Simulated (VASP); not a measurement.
The system is CrClO.

```xyz
6
Lattice="3.1901 0.0000 0.0000 0.0000 3.8666 0.0000 0.0000 0.0000 7.9525" Properties=species:S:1:pos:R:3 pbc="T T T"
Cr    0.0000    0.0000    0.8433
Cr    1.5950    1.9333    7.1092
Cl    0.0000    1.9333    5.4190
Cl    1.5950    0.0000    2.5335
O     1.5950    0.0000    7.5375
O     0.0000    1.9333    0.4150
```

The cell is a database's computed one.

- Program: VASP 6.6.1
- Task: relaxation of cell and atoms
- Functional: PBE
- Dispersion: D3(BJ)
- Potentials or basis: VASP PAW PBE potentials, release 64 (Cr_pv, Cl, O)
- Cutoff: 600 eV
- k mesh: 8 × 8 × 4
- Occupations: gaussian, width 0.03 eV
- Spin: collinear spin, ferromagnetic start
- Starting moments: [3.0, 3.0, 0.0, 0.0, 0.0, 0.0] μB
- Hubbard terms: Cr d U = 3.7 eV

At the start: pressure 4.0 GPa; volume 16.35 Å³/atom.

Q: How do energy, volume and symmetry change on relaxing?

A: Over 20 steps the energy falls by 8.7 meV/atom and the volume is 16.36 Å³/atom (+0.1 %); space group Pmmn (No. 59, to 0.05 Å); moment 6.00 μB per cell.

The path:
```tsv
step	energy change (eV)	largest force (eV/Å)	pressure (GPa)	volume (Å³)
1	0.0000	0.3902	4.02	98.09
2	-0.0126	0.2566	-3.14	104.03
3	-0.0450	0.0427	-0.05	101.23
4	-0.0450	0.0374	0.04	101.17
5	-0.0457	0.0644	-0.01	101.15
6	-0.0458	0.0795	-0.02	101.15
7	-0.0463	0.0541	-0.12	101.11
8	-0.0468	0.0903	-0.31	101.05
9	-0.0471	0.0891	-0.27	100.95
10	-0.0480	0.0901	-0.20	100.66
11	-0.0492	0.0888	-0.04	100.08
12	-0.0500	0.0985	0.32	98.91
13	-0.0507	0.0850	0.23	98.78
14	-0.0514	0.0499	-0.04	98.39
15	-0.0517	0.0422	0.00	98.34
16	-0.0522	0.0240	-0.05	98.22
17	-0.0522	0.0258	-0.02	98.21
18	-0.0522	0.0141	0.03	98.18
19	-0.0523	0.0123	0.03	98.17
20	-0.0523	0.0098	-0.02	98.19
```

Final structure:
```
Cr Cl O
1.0
     3.22860    0.00000    0.00000
     0.00000    3.91596    0.00000
     0.00000    0.00000    7.76618
Cr Cl O
2 2 2
Cartesian
  0.0000 0.0000 0.8568
  1.6143 1.9580 6.9094
  0.0000 1.9580 5.2027
  1.6143 0.0000 2.5635
  1.6143 0.0000 7.3453
  0.0000 1.9580 0.4209
```

Caveat: only a ferromagnetic start was run, and an antiferromagnetic order may lie lower in energy.

Timing: the PBE+D3(BJ)+U cell relaxation behind this (6 atoms in its input) took 29 min on 2 MPI ranks of Intel Xeon 6975P-C (Granite Rapids). The command was `mpirun -np 2 vasp_std > vasp.out`. The host was shared with other jobs.
